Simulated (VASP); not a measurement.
**What goes wrong when SrAs2Pd2 is relaxed with a bad input**

Some relaxations of SrAs2Pd2 get a fault in the input on purpose. Which of them show, and how? The starting structure is a computed structure from the Materials Project. The first relaxation on each setting starts from this cell expanded by 3 % in volume.

Program: VASP 6.6.1. Level of theory: Kohn-Sham DFT with plane waves and PAW; PBEsol. Results are calculated unless marked as measured.

## (1) Starting point

Symmetry: I4/mmm, No. 139, tetragonal system. Conventional cell: a = 4.398 Å, b = 4.398 Å, c = 10.309 Å, α = 90.00°, β = 90.00°, γ = 90.00°. Pd has 4 As at 2.56 Å and 4 Pd at 3.11 Å and 4 Sr at 3.39 Å nearest. Nearest to Sr lie 10 As at 3.36 to 3.88 Å and 8 Pd at 3.39 Å. Nearest to As lie 1 As at 2.55 Å and 4 Pd at 2.56 Å and 5 Sr at 3.36 to 3.88 Å. Farther neighbours are not listed.

As a file:

```xyz
5
Lattice="-2.1990 2.1990 5.1546 2.1990 -2.1990 5.1546 2.1990 2.1990 -5.1546" Properties=species:S:1:pos:R:3 pbc="T T T"
Pd    2.1990    0.0000    2.5773
Pd    0.0000    2.1990    2.5773
Sr    0.0000    0.0000    0.0000
As    0.0000    0.0000    3.8784
As    0.0000    0.0000    6.4307
```

## (2) Reference relaxation

This run starts from the cell of an earlier relaxation, which isn't shown; the restart sets up the plane waves anew.

File INCAR:

```
SYSTEM = SrAs2Pd2
PREC = Accurate
ENCUT = 450
EDIFF = 1E-06
NELM = 100
ISMEAR = 1
SIGMA = 0.15
LREAL = .FALSE.
ALGO = Normal
GGA = PS
NBANDS = 26
LASPH = .TRUE.
LORBIT = 11
LWAVE = .FALSE.
LCHARG = .FALSE.
KPAR = 8
IBRION = 2
NSW = 50
ISIF = 3
EDIFFG = -0.006
```

File POSCAR:

```
SrAs2Pd2
1.0
   -2.1798772360      2.1798772360      5.1132929443
    2.1798772360     -2.1798772360      5.1132929443
    2.1798772360      2.1798772360     -5.1132929443
Pd Sr As
2 1 2
Direct
    0.2500000000      0.7500000000      0.5000000000
    0.7500000000      0.2500000000      0.5000000000
    0.0000000000      0.0000000000      0.0000000000
    0.3754483420      0.3754483420      0.0000000000
    0.6245516580      0.6245516580      0.0000000000
```

File KPOINTS:

```
Automatic mesh
0
Gamma
10 10 10
0 0 0
```

Potentials, in the order of the species: Pd, Sr_sv and As (PBE family, release 64).

Run with:

```console
$ mpirun -np 8 vasp_std
```

Log:

```text
[banner, memory and clock lines left out]
running    8 mpi-ranks, on    1 nodes
 distrk:  each k-point on    1 cores,    8 groups
 distr:  one band on    1 cores,    1 groups

 POSCAR found type information on POSCAR PdSrAs
 POSCAR found :  3 types and       5 ions
|                                                                             |
|           W    W    AA    RRRRR   N    N  II  N    N   GGGG   !!!           |
|           W    W   A  A   R    R  NN   N  II  NN   N  G    G  !!!           |
|           W    W  A    A  R    R  N N  N  II  N N  N  G       !!!           |
|           W WW W  AAAAAA  RRRRR   N  N N  II  N  N N  G  GGG   !            |
|           WW  WW  A    A  R   R   N   NN  II  N   NN  G    G                |
|           W    W  A    A  R    R  N    N  II  N    N   GGGG   !!!           |
|                                                                             |
|     For optimal performance we recommend to set                             |
|       NCORE = 2 up to number-of-cores-per-socket                            |
|     NCORE specifies how many cores store one orbital (NPAR=cpu/NCORE).      |
|     This setting can greatly improve the performance of VASP for DFT.       |
|     The default, NCORE=1 might be grossly inefficient on modern             |
|     multi-core architectures or massively parallel machines. Do your        |
|     Unfortunately you need to use the default for GW and RPA                |
|     calculations (for HF NCORE is supported but not extensively tested      |
|     yet).                                                                   |
|                                                                             |

|                                                                             |
|               ----> ADVICE to this user running VASP <----                  |
|                                                                             |
|     You enforced a specific xc type in the INCAR file but a different       |
|     [... a line on the potential file left out ...]
|     I HOPE YOU KNOW WHAT YOU ARE DOING!                                     |
|                                                                             |

 LDA part: xc-table for (Slater+PW92), standard interpolation
 POSCAR, INCAR and KPOINTS ok, starting setup
 FFT: planning ... GRIDC
 FFT: planning ... GRID_SOFT
 FFT: planning ... GRID
 WAVECAR not read
 entering main loop
       N       E                     dE             d eps       ncg     rms          rms(c)
DAV:   1     0.202918881485E+03    0.20292E+03   -0.17807E+04  5304   0.128E+03
DAV:   2    -0.181597661829E+02   -0.22108E+03   -0.21529E+03  5958   0.275E+02
DAV:   3    -0.283642434575E+02   -0.10204E+02   -0.10075E+02  7466   0.539E+01
DAV:   4    -0.286355464633E+02   -0.27130E+00   -0.27069E+00  7708   0.759E+00
DAV:   5    -0.286392159596E+02   -0.36695E-02   -0.36685E-02  7302   0.820E-01    0.237E+01
DAV:   6    -0.281663028251E+02    0.47291E+00   -0.47898E+00  6108   0.161E+01    0.116E+01
DAV:   7    -0.280369199890E+02    0.12938E+00   -0.15958E+00  6114   0.104E+01    0.638E+00
DAV:   8    -0.279637489846E+02    0.73171E-01   -0.21281E-01  5988   0.375E+00    0.895E-01
DAV:   9    -0.279617000583E+02    0.20489E-02   -0.25741E-02  6476   0.101E+00    0.232E-01
DAV:  10    -0.279616942842E+02    0.57741E-05   -0.32252E-03  6936   0.402E-01    0.938E-02
DAV:  11    -0.279617144875E+02   -0.20203E-04   -0.23034E-04  7392   0.105E-01    0.316E-02
DAV:  12    -0.279617126291E+02    0.18584E-05   -0.26327E-05  6268   0.401E-02    0.635E-03
DAV:  13    -0.279617130139E+02   -0.38480E-06   -0.26407E-06  5656   0.937E-03
   1 F= -.27961713E+02 E0= -.27961686E+02  d E =-.279617E+02
 curvature:   0.00 expect dE= 0.000E+00 dE for cont linesearch  0.000E+00
 trial: gam= 0.00000 g(F)=  0.638E-06 g(S)=  0.875E-07 ort = 0.000E+00 (trialstep = 0.100E+01)
 search vector abs. value=  0.725E-06
 reached required accuracy - stopping structural energy minimisation
```

The job ended after 27 s (8 MPI ranks of Intel Xeon 6975P-C (Granite Rapids), shared host; peak memory 3.5 GiB).

The logs omit lines about the potential files and the build; timing stands in the text.

Parts of OUTCAR (step 2):

```text
ion  position               nearest neighbor table
   1  0.250  0.750  0.500-   4 2.53   5 2.53   4 2.53   5 2.53   2 3.08   2 3.08   2 3.08   2 3.08
                             3 3.36   3 3.36   3 3.36   3 3.36
   2  0.750  0.250  0.500-   4 2.53   5 2.53   4 2.53   5 2.53   1 3.08   1 3.08   1 3.08   1 3.08
                             3 3.36   3 3.36   3 3.36   3 3.36
   3  0.000  0.000  0.000-   5 3.34   5 3.34   5 3.34   4 3.34   5 3.34   4 3.34   4 3.34   4 3.34
                             1 3.36   2 3.36   1 3.36   2 3.36   2 3.36   2 3.36   1 3.36   1 3.36
   4  0.375  0.375  0.000-   1 2.53   2 2.53   1 2.53   2 2.53   5 2.55   3 3.34   3 3.34   3 3.34
                             3 3.34   3 3.84
   5  0.625  0.625  0.000-   1 2.53   2 2.53   1 2.53   2 2.53   4 2.55   3 3.34   3 3.34   3 3.34
                             3 3.34   3 3.84

  LATTYP: Found a body centered tetragonal cell.
 ALAT       =     4.3597544720
 C/A-ratio  =     2.3456793162

 Subroutine GETGRP returns: Found 16 space group operations
 (whereof 16 operations were pure point group operations)

The static configuration has the point symmetry D_4h.

 Found    102 irreducible k-points:

   k-points           NKPTS =    102   k-points in BZ     NKDIM =    102   number of bands    NBANDS=     26

   dimension x,y,z NGX =    42 NGY =   42 NGZ =   42
   dimension x,y,z NGXF=    84 NGYF=   84 NGZF=   84

   ENCUT  =  450.0 eV  33.07 Ry    5.75 a.u.  10.33 10.33 10.33*2*pi/ulx,y,z

   NELECT =      40.0000    total number of electrons

 k-points in reciprocal lattice and weights: Automatic mesh
   0.00000000  0.00000000  0.00000000       0.001
   0.10000000  0.00000000 -0.00000000       0.008
   0.20000000  0.00000000 -0.00000000       0.008
   0.30000000  0.00000000  0.00000000       0.008
   0.40000000  0.00000000  0.00000000       0.008
   0.50000000  0.00000000  0.00000000       0.004
   0.10000000  0.10000000 -0.00000000       0.008
   0.20000000  0.10000000 -0.00000000       0.016
   0.30000000  0.10000000  0.00000000       0.016
[...]
-0.40000000 -0.40000000  0.40000000       0.002
   0.50000000  0.50000000  0.50000000       0.001

 average (electrostatic) potential at core
       1 -73.9628       2 -73.9628       3 -34.0280       4 -48.1852       5 -48.1852

 E-fermi :   6.6576

 k-point     1 :       0.0000    0.0000    0.0000
  band No.  band energies     occupation
    ...
     15       4.2009      2.00000
     16       4.4009      2.00000
     17       5.1562      2.00000
     18       5.1562      2.00000
     19       5.3043      2.00000
     20       7.2519     -0.00000
     21       7.2519     -0.00000
     22       7.3666     -0.00000
     23       8.6480     -0.00000
     24      10.5901      0.00000
    ...

 k-point     2 :       0.1000    0.0000   -0.0000
  band No.  band energies     occupation
    ...
     16       4.3360      2.00000
     17       4.8077      2.00000
     18       4.9437      2.00000
     19       5.6830      2.00000
     20       6.6914      0.62824
     21       7.1857     -0.00001
     22       7.9351     -0.00000
     23       8.9766     -0.00000
     24      10.6039      0.00000
     25      10.9521      0.00000
    ...

 k-point     3 :       0.2000    0.0000   -0.0000
  band No.  band energies     occupation
    ...
     16       4.2053      2.00000
     17       4.4358      2.00000
     18       4.5492      2.00000
     19       6.0752      2.00000
     20       6.3443      2.01189
     21       7.1202     -0.00012
     22       8.4476     -0.00000
     23       9.6317     -0.00000
     24      10.2947      0.00000
     25      11.1048      0.00000
    ...

  Total       -0.0018338     -0.0018338      0.0015315      0.0000000     -0.0000000     -0.0000000
  in kB       -0.0302299     -0.0302299      0.0252461      0.0000000     -0.0000000     -0.0000000
  external PRESSURE =      -0.0117379 kB  Pullay stress =       0.0000000 kB

  energy-cutoff  :      450.00
  volume of cell :       97.19
      direct lattice vectors                 reciprocal lattice vectors
    -2.179877236  2.179877236  5.113292944     0.000000000  0.229370715  0.097784345
     2.179877236 -2.179877236  5.113292944     0.229370715  0.000000000  0.097784345
     2.179877236  2.179877236 -5.113292944     0.229370715  0.229370715  0.000000000

 POSITION                                       TOTAL-FORCE (eV/Angst)
 -----------------------------------------------------------------------------------
      2.17988     -0.00000      2.55665         0.000000      0.000000      0.000000
     -0.00000      2.17988      2.55665         0.000000      0.000000     -0.000000
      0.00000      0.00000      0.00000         0.000000      0.000000     -0.000000
      0.00000      0.00000      3.83955        -0.000000     -0.000000      0.002571
      0.00000      0.00000      6.38703         0.000000      0.000000     -0.002571
 -----------------------------------------------------------------------------------
    total drift:                               -0.000000     -0.000000      0.000000

  FREE ENERGIE OF THE ION-ELECTRON SYSTEM (eV)
  ---------------------------------------------------
  free  energy   TOTEN  =       -27.9617130139 eV

  energy  without entropy=      -27.9616327266  energy(sigma->0) =      -27.96168625

 reached required accuracy - stopping structural energy minimisation

 total charge
# of ion       s       p       d       tot
------------------------------------------
    1        0.451   0.497   8.628   9.577
    2        0.451   0.497   8.628   9.577
    3        2.008   5.745   0.249   8.002
    4        1.221   1.458   0.076   2.755
    5        1.221   1.458   0.076   2.755
--------------------------------------------------
tot          5.353   9.656  17.657  32.666

[... 3 further parts left out ...]
```

CONTCAR:

```
SrAs2Pd2
   1.00000000000000
    -2.1798772359999998    2.1798772359999998    5.1132929443000004
     2.1798772359999998   -2.1798772359999998    5.1132929443000004
     2.1798772359999998    2.1798772359999998   -5.1132929443000004
  Pd              Sr              As
     2     1     2
Direct
     0.2500000000000000    0.7500000000000000    0.5000000000000000
     0.7500000000000000    0.2500000000000000    0.5000000000000000
     0.0000000000000000    0.0000000000000000    0.0000000000000000
     0.3754483419999985    0.3754483419999985    0.0000000000000000
     0.6245516580000015    0.6245516580000015    0.0000000000000000
```

The PAW data sets were made with PBE, which is usual practice but a small mismatch for other functionals. The run keeps the 16 symmetry operations of its start, so it cannot find a distortion of lower symmetry.

The reference relaxation ends at 19.438 Å³ an atom.

## (3) Relaxation with a functional's name that the tag doesn't take

A slip made on purpose: a functional's name that the tag doesn't take. Against step 2 the input has GGA = PBESOL (also changed: NELM).

Changes to INCAR since step 2:

```diff
@@ -4,3 +4,3 @@
 EDIFF = 1E-06
-NELM = 100
+NELM = 60
 ISMEAR = 1
@@ -9,3 +9,3 @@
 ALGO = Normal
-GGA = PS
+GGA = PBESOL
 NBANDS = 26
```

File POSCAR:

```
SrAs2Pd2
1.0
   -2.2208016505      2.2208016505      5.2055921894
    2.2208016505     -2.2208016505      5.2055921894
    2.2208016505      2.2208016505     -5.2055921894
Pd Sr As
2 1 2
Direct
    0.2500000000      0.7500000000      0.5000000000
    0.7500000000      0.2500000000      0.5000000000
    0.0000000000      0.0000000000      0.0000000000
    0.3762072200      0.3762072200      0.0000000000
    0.6237927800      0.6237927800      0.0000000000
```

KPOINTS is that of step 2.

Run with:

```console
$ mpirun -np 8 vasp_std
```

Log:

```text
[banner, memory and clock lines left out]
running    8 mpi-ranks, on    1 nodes
[...]
|                                                                             |
|           W    W    AA    RRRRR   N    N  II  N    N   GGGG   !!!           |
|           W    W   A  A   R    R  NN   N  II  NN   N  G    G  !!!           |
|           W    W  A    A  R    R  N N  N  II  N N  N  G       !!!           |
|           W WW W  AAAAAA  RRRRR   N  N N  II  N  N N  G  GGG   !            |
|           WW  WW  A    A  R   R   N   NN  II  N   NN  G    G                |
|           W    W  A    A  R    R  N    N  II  N    N   GGGG   !!!           |
|                                                                             |
|     For optimal performance we recommend to set                             |
|       NCORE = 2 up to number-of-cores-per-socket                            |
|     NCORE specifies how many cores store one orbital (NPAR=cpu/NCORE).      |
|     This setting can greatly improve the performance of VASP for DFT.       |
[...]
|     calculations (for HF NCORE is supported but not extensively tested      |
|     yet).                                                                   |
|                                                                             |

|                                                                             |
|     EEEEEEE  RRRRRR   RRRRRR   OOOOOOO  RRRRRR      ###     ###     ###     |
|     E        R     R  R     R  O     O  R     R     ###     ###     ###     |
|     E        R     R  R     R  O     O  R     R     ###     ###     ###     |
|     EEEEE    RRRRRR   RRRRRR   O     O  RRRRRR       #       #       #      |
|     E        R   R    R   R    O     O  R   R                               |
|     E        R    R   R    R   O     O  R    R      ###     ###     ###     |
|     EEEEEEE  R     R  R     R  OOOOOOO  R     R     ###     ###     ###     |
|                                                                             |
|     Error: One of the selected functionals does not exist.                  |
|                                                                             |
|       ---->  I REFUSE TO CONTINUE WITH THIS SICK JOB ... BYE!!! <----       |
|                                                                             |

1
1
1
1
1
1
1
1
```

The job ended after 6.6 s (8 MPI ranks).

VASP stopped with this message: “Error: One of the selected functionals does not exist”.

## (4) Relaxation with a cutoff far too low

A slip made on purpose: a cutoff far too low. Against step 2 the input has PREC = Normal and ENCUT = 140 (also changed: NELM).

Changes to INCAR since step 3:

```diff
@@ -1,4 +1,4 @@
 SYSTEM = SrAs2Pd2
-PREC = Accurate
-ENCUT = 450
+PREC = Normal
+ENCUT = 140
 EDIFF = 1E-06
@@ -9,3 +9,3 @@
 ALGO = Normal
-GGA = PBESOL
+GGA = PS
 NBANDS = 26
```

POSCAR is that of step 3.

KPOINTS is that of step 3.

Run with:

```console
$ mpirun -np 8 vasp_std
```

Log:

```text
[banner, memory and clock lines left out]
running    8 mpi-ranks, on    1 nodes
[...]
[... a notice as in an earlier step ...]

 [... a notice as in an earlier step ...]

 LDA part: xc-table for (Slater+PW92), standard interpolation
 POSCAR, INCAR and KPOINTS ok, starting setup
[...]
entering main loop
       N       E                     dE             d eps       ncg     rms          rms(c)
DAV:   1     0.695899954548E+02    0.69590E+02   -0.84583E+03  5732   0.492E+02
DAV:   2    -0.258562324323E+02   -0.95446E+02   -0.92918E+02  6622   0.142E+02
DAV:   3    -0.293522903505E+02   -0.34961E+01   -0.34619E+01  7380   0.249E+01
DAV:   4    -0.294011277562E+02   -0.48837E-01   -0.48750E-01  7006   0.281E+00
[...]
DAV:  12    -0.233888438890E+02    0.30986E-04   -0.25010E-04  5876   0.880E-02    0.218E-02
DAV:  13    -0.233888380736E+02    0.58155E-05   -0.32557E-05  6336   0.334E-02    0.805E-03
DAV:  14    -0.233888376553E+02    0.41825E-06   -0.15734E-06  4924   0.526E-03
[...]
|     E        R    R   R    R   O     O  R    R      ###     ###     ###     |
|     EEEEEEE  R     R  R     R  OOOOOOO  R     R     ###     ###     ###     |
|                                                                             |
|     Orbital orthonormalization failed in the inversion of matrix            |
|     LAPACK: Routine ZPOTRF failed! kpoint: 1 spin: 1                        |
|                                                                             |
|     Possible solutions for this issue are:                                  |
|     - Please check whether the atoms are too close to each other.           |
|     - Decreasing POTIM might help during relaxations or MDs.                |
|     - Deleting CHGCAR or WAVECAR if incompatible with the structure.        |
|     - Try calculating without symmetrizing (ISYM = 0 or ISYM = -1).         |
|     - As last resort: using a different PAW for some of the atoms.          |
|                                                                             |
|       ---->  I REFUSE TO CONTINUE WITH THIS SICK JOB ... BYE!!! <----       |
|                                                                             |

Abort(1) on node <host> (rank 0 in comm 0): application called MPI_Abort(MPI_COMM_WORLD, 1) - process 0
```

Elapsed: 36 s, on 8 MPI ranks.

VASP stopped with this message: “Orbital orthonormalization failed in the inversion of matrix LAPACK: Routine ZPOTRF failed! kpoint: 1 spin: 1”.

(Part 1 of 2 ends here.)

[Lines on the potential files, build, host, timing and source positions are cut from VASP's logs without a mark.]

[Logs are printed without paths, hosts, clocks, repeated set-up lines and the standing remarks that a program may print on its own settings, such as how far it seeks lower states.]

[Hosts, paths, dates, database ids (printed as entryN), source tags and the programs' standing remarks are cut or masked in the printed files.]
